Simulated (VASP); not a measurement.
# LaScSi with LDA: from relaxation to properties, part 2 of 2

Wanted: the relaxed cell of LaScSi and its properties. The start is a computed cell from the Materials Project.

VASP 6.6.1; LDA; plane waves and PAW (La, Sc_sv, Si).

So far. Step 4 (Density, ELF and potential (LDA)): In this run the pressure is -0.02 GPa, small enough to go on. Step 5 (Band structure (LDA)): There is no gap at this level. The relaxed cell has a = 4.233, c = 15.773 Å (conventional setting).

### Step 6. Total and projected DOS (LDA) (continued)

The density of states has structure finer than the step of the table below, so its rows give means over 0.5 eV, whole bins alone (the curve runs from -12.0 to 1.82 eV). Peaks (eV: height): total -1.40: 13.2, 0.30: 9.41, 0.64: 10.4, 0.97: 6.34; Sc d -1.40: 1.61, 0.30: 2.89, 0.64: 4.30, 0.97: 1.99; Si p -3.17: 0.548, -2.67: 0.669, -2.16: 0.822, -1.40: 1.95; Si s -7.07: 1.98, -6.64: 2.08.

States under -12.0 eV and over 1.8 eV are left out. The density of states by energy, zero at the Fermi level; means over each step; values in states/eV/cell:

| energy (eV) | total | Sc d | La f | Si p | Si s |
| --- | --- | --- | --- | --- | --- |
| -8.5 | 2.4e-5 | 0 | 0 | 0 | 7.2e-6 |
| -8.0 | 0.392 | 0.00597 | 4.3e-4 | 0.00169 | 0.123 |
| -7.5 | 1.34 | 0.0190 | 0.00179 | 0.00698 | 0.442 |
| -7.0 | 3.67 | 0.0716 | 0.00865 | 0.00840 | 1.36 |
| -6.5 | 2.60 | 0.0931 | 0.00739 | 0.00124 | 1.02 |
| -6.0 | 0 | 0 | 0 | 0 | 0 |
| -5.5 | 0 | 0 | 0 | 0 | 0 |
| -5.0 | 0 | 0 | 0 | 0 | 0 |
| -4.5 | 0 | 0 | 0 | 0 | 0 |
| -4.0 | 0.00279 | 1.6e-4 | 0 | 2.9e-4 | 8.4e-5 |
| -3.5 | 1.08 | 0.0530 | 0.00328 | 0.123 | 0.0159 |
| -3.0 | 3.31 | 0.182 | 0.0133 | 0.400 | 0.0357 |
| -2.5 | 3.62 | 0.287 | 0.0255 | 0.452 | 0.0429 |
| -2.0 | 4.18 | 0.492 | 0.0411 | 0.571 | 0.0269 |
| -1.5 | 8.54 | 1.17 | 0.100 | 1.29 | 0.00429 |
| -1.0 | 4.28 | 0.723 | 0.0960 | 0.502 | 0.00893 |
| -0.5 | 3.71 | 0.700 | 0.0922 | 0.260 | 0.00854 |
| 0.0 | 7.29 | 2.06 | 0.202 | 0.154 | 0.0111 |
| 0.5 | 8.22 | 3.03 | 0.373 | 0.128 | 0.0144 |
| 1.0 | 4.45 | 1.36 | 0.780 | 0.0665 | 0.00683 |
| 1.5 | 9.39 | 1.57 | 4.31 | 0.0932 | 0.0130 |

The finer mesh and the other smearing move the Fermi level by -0.01 eV from the 5×5×5 run, a small shift, which tests the Fermi level alone.

### Step 7. Independent-particle dielectric function (LDA)

LOPTICS sums transitions from filled to empty bands. NBANDS is raised for it.

INCAR reads:

```
SYSTEM = LaScSi
PREC = Accurate
ENCUT = 400
EDIFF = 1E-06
NELM = 100
ISMEAR = 1
SIGMA = 0.2
LREAL = .FALSE.
ALGO = Normal
GGA = CA
NBANDS = 74
LASPH = .TRUE.
LORBIT = 11
LWAVE = .FALSE.
LCHARG = .FALSE.
KPAR = 4
LOPTICS = .TRUE.
NEDOS = 1500
CSHIFT = 0.1
```

POSCAR reads:

```
LaScSi
1.0
    0.0000000000     -4.2326864279      0.0000000000
   -4.2326864279      0.0000000000      0.0000000000
    2.1163432139     -2.1163432139     -7.8862800574
La Sc Si
2 2 2
Direct
    0.3219344356      0.6780655644      0.3561311288
    0.6780655644      0.3219344356      0.6438688712
    0.5000000000      0.0000000000      0.0000000000
    0.0000000000      0.5000000000      0.0000000000
    0.1181678906      0.8818321094      0.7636642187
    0.8818321094      0.1181678906      0.2363357813
```

KPOINTS reads:

```
Automatic mesh
0
Gamma
7 7 7
0 0 0
```

The projector-augmented-wave data sets are La, Sc_sv and Si (LDA family, release 64).

Started as:

```bash
$ mpirun -np 4 vasp_std
```

It took 74 s on 4 MPI ranks of AMD EPYC 9R14 (Zen 4), shared host; peak memory 2.3 GiB; 4.4 min of CPU time.

These are independent-particle spectra without excitons or local fields, and fine structure depends on the mesh and on CSHIFT. The intraband (Drude) part is not in this spectrum.

Numbers from this step:

* SCF cycles: 15
* bands: 74
* energy at zero smearing: -40.30 eV
* Fermi energy: 7.167 eV
* pressure: 0.07931 GPa

The imaginary dielectric function has structure finer than the step of the table below, so its rows give means over 0.5 eV, whole bins alone (the curve runs from 0 to 25.0 eV). Peaks (eV: height): xx 0.20: 53.7; zz 0.20: 72.0.

Table of imaginary dielectric function by photon energy; means over each step:

| photon energy (eV) | xx | zz |
| --- | --- | --- |
| 0.5 | 38.2 | 53.5 |
| 1.0 | 24.4 | 39.2 |
| 1.5 | 23.8 | 24.2 |
| 2.0 | 18.6 | 16.7 |
| 2.5 | 14.7 | 12.2 |
| 3.0 | 12.5 | 12.1 |
| 3.5 | 9.86 | 9.42 |
| 4.0 | 8.60 | 7.50 |
| 4.5 | 7.98 | 6.29 |
| 5.0 | 7.92 | 7.83 |
| 5.5 | 6.63 | 7.85 |
| 6.0 | 6.71 | 7.19 |
| 6.5 | 6.18 | 6.23 |
| 7.0 | 4.41 | 4.36 |
| 7.5 | 2.93 | 3.12 |
| 8.0 | 2.18 | 2.31 |
| 8.5 | 2.07 | 2.57 |
| 9.0 | 1.90 | 1.95 |
| 9.5 | 1.63 | 1.55 |
| 10.0 | 1.42 | 1.47 |
| 10.5 | 1.10 | 1.14 |
| 11.0 | 0.994 | 1.00 |
| 11.5 | 0.828 | 0.796 |
| 12.0 | 0.571 | 0.566 |
| 12.5 | 0.404 | 0.436 |
| 13.0 | 0.299 | 0.322 |
| 13.5 | 0.236 | 0.260 |
| 14.0 | 0.203 | 0.195 |
| 14.5 | 0.190 | 0.151 |
| 15.0 | 0.156 | 0.159 |
| 15.5 | 0.199 | 0.332 |
| 16.0 | 0.867 | 1.27 |
| 16.5 | 1.29 | 1.55 |
| 17.0 | 1.04 | 1.05 |
| 17.5 | 0.974 | 0.764 |
| 18.0 | 0.665 | 0.578 |
| 18.5 | 0.811 | 0.809 |
| 19.0 | 0.780 | 0.810 |
| 19.5 | 0.999 | 0.979 |
| 20.0 | 1.28 | 1.30 |
| 20.5 | 1.58 | 1.21 |
| 21.0 | 1.31 | 0.915 |
| 21.5 | 0.772 | 0.636 |
| 22.0 | 0.486 | 0.513 |
| 22.5 | 0.435 | 0.453 |
| 23.0 | 0.515 | 0.595 |
| 23.5 | 0.416 | 0.545 |
| 24.0 | 0.249 | 0.416 |
| 24.5 | 0.252 | 0.274 |

Real dielectric function against photon energy:

| photon energy (eV) | xx | zz |
| --- | --- | --- |
| 0.0 | 106 | 140 |
| 0.5 | 20.1 | 28.0 |
| 1.0 | 16.5 | 10.4 |
| 1.5 | 9.23 | -0.264 |
| 2.0 | 3.90 | -0.628 |
| 2.5 | -0.219 | 0.255 |
| 3.0 | 0.233 | 0.548 |
| 3.5 | -1.34 | -1.41 |
| 4.0 | 0.568 | -0.507 |
| 4.5 | -0.456 | 0.283 |
| 5.0 | -0.604 | 1.27 |
| 5.5 | -1.60 | -0.748 |
| 6.0 | -0.831 | -1.84 |
| 6.5 | -2.72 | -2.92 |
| 7.0 | -3.37 | -3.36 |
| 7.5 | -2.98 | -3.00 |
| 8.0 | -2.16 | -1.77 |
| 8.5 | -1.52 | -1.62 |
| 9.0 | -1.49 | -1.78 |
| 9.5 | -1.21 | -1.46 |
| 10.0 | -1.15 | -1.22 |
| 10.5 | -0.994 | -1.05 |
| 11.0 | -0.749 | -0.875 |
| 11.5 | -0.761 | -0.734 |
| 12.0 | -0.524 | -0.560 |
| 12.5 | -0.323 | -0.337 |
| 13.0 | -0.0848 | -0.111 |
| 13.5 | 0.109 | 0.0709 |
| 14.0 | 0.338 | 0.317 |
| 14.5 | 0.513 | 0.539 |
| 15.0 | 0.743 | 0.836 |
| 15.5 | 1.11 | 1.37 |
| 16.0 | 1.63 | 1.48 |
| 16.5 | 0.723 | 0.561 |
| 17.0 | 0.773 | 0.277 |
| 17.5 | 0.486 | 0.359 |
| 18.0 | 0.659 | 0.612 |
| 18.5 | 0.724 | 0.772 |
| 19.0 | 0.876 | 0.706 |
| 19.5 | 0.988 | 0.945 |
| 20.0 | 0.905 | 0.603 |
| 20.5 | 0.503 | 0.299 |
| 21.0 | -0.137 | -0.0226 |
| 21.5 | -0.195 | 0.0959 |
| 22.0 | 0.0269 | 0.223 |
| 22.5 | 0.300 | 0.408 |
| 23.0 | 0.300 | 0.454 |
| 23.5 | 0.187 | 0.315 |
| 24.0 | 0.356 | 0.317 |
| 24.5 | 0.480 | 0.360 |

### Step 8. What came out

```
relaxed volume                            : 23.55 Å³/atom
relaxed conventional cell a, b, c         : 4.233, 4.233, 15.773 Å
space group after relaxing, within 0.02 Å : I4/mmm (No. 139)
band gap                                  : none, a metal
DOS at the Fermi level                    : 7.94 states/eV/cell
```

**Reading.** With LDA, LaScSi relaxes to 23.55 Å³/atom in space group I4/mmm (held by the symmetry of the run) and comes out as a metal. Band structure (LDA): Of the bands kept, 3 cross the Fermi level on this path. Spin-orbit coupling is left out, and with elements this heavy it would split and shift bands near the Fermi level. The k-sampling is coarse for a metal, so the Fermi level, pressures and the shape of the cell carry errors. No search among competing phases was made, and a listed structure need not be the one stable at ambient conditions. All values are for a static lattice at zero temperature.

[Lines on the potential files, build, host, timing and source positions are cut from VASP's logs without a mark.]

[Logs are printed without paths, hosts, clocks, repeated set-up lines and the standing remarks that a program may print on its own settings, such as how far it seeks lower states.]

[Hosts, paths, dates, database ids (printed as entryN), source tags and the programs' standing remarks are cut or masked in the printed files.]

[A measured line is paired with the nearest computed mode of its activity, which favours agreement.]

[In band tables of VASP the shares of atoms and orbitals are scaled to a sum of 1 inside the atoms' spheres.]
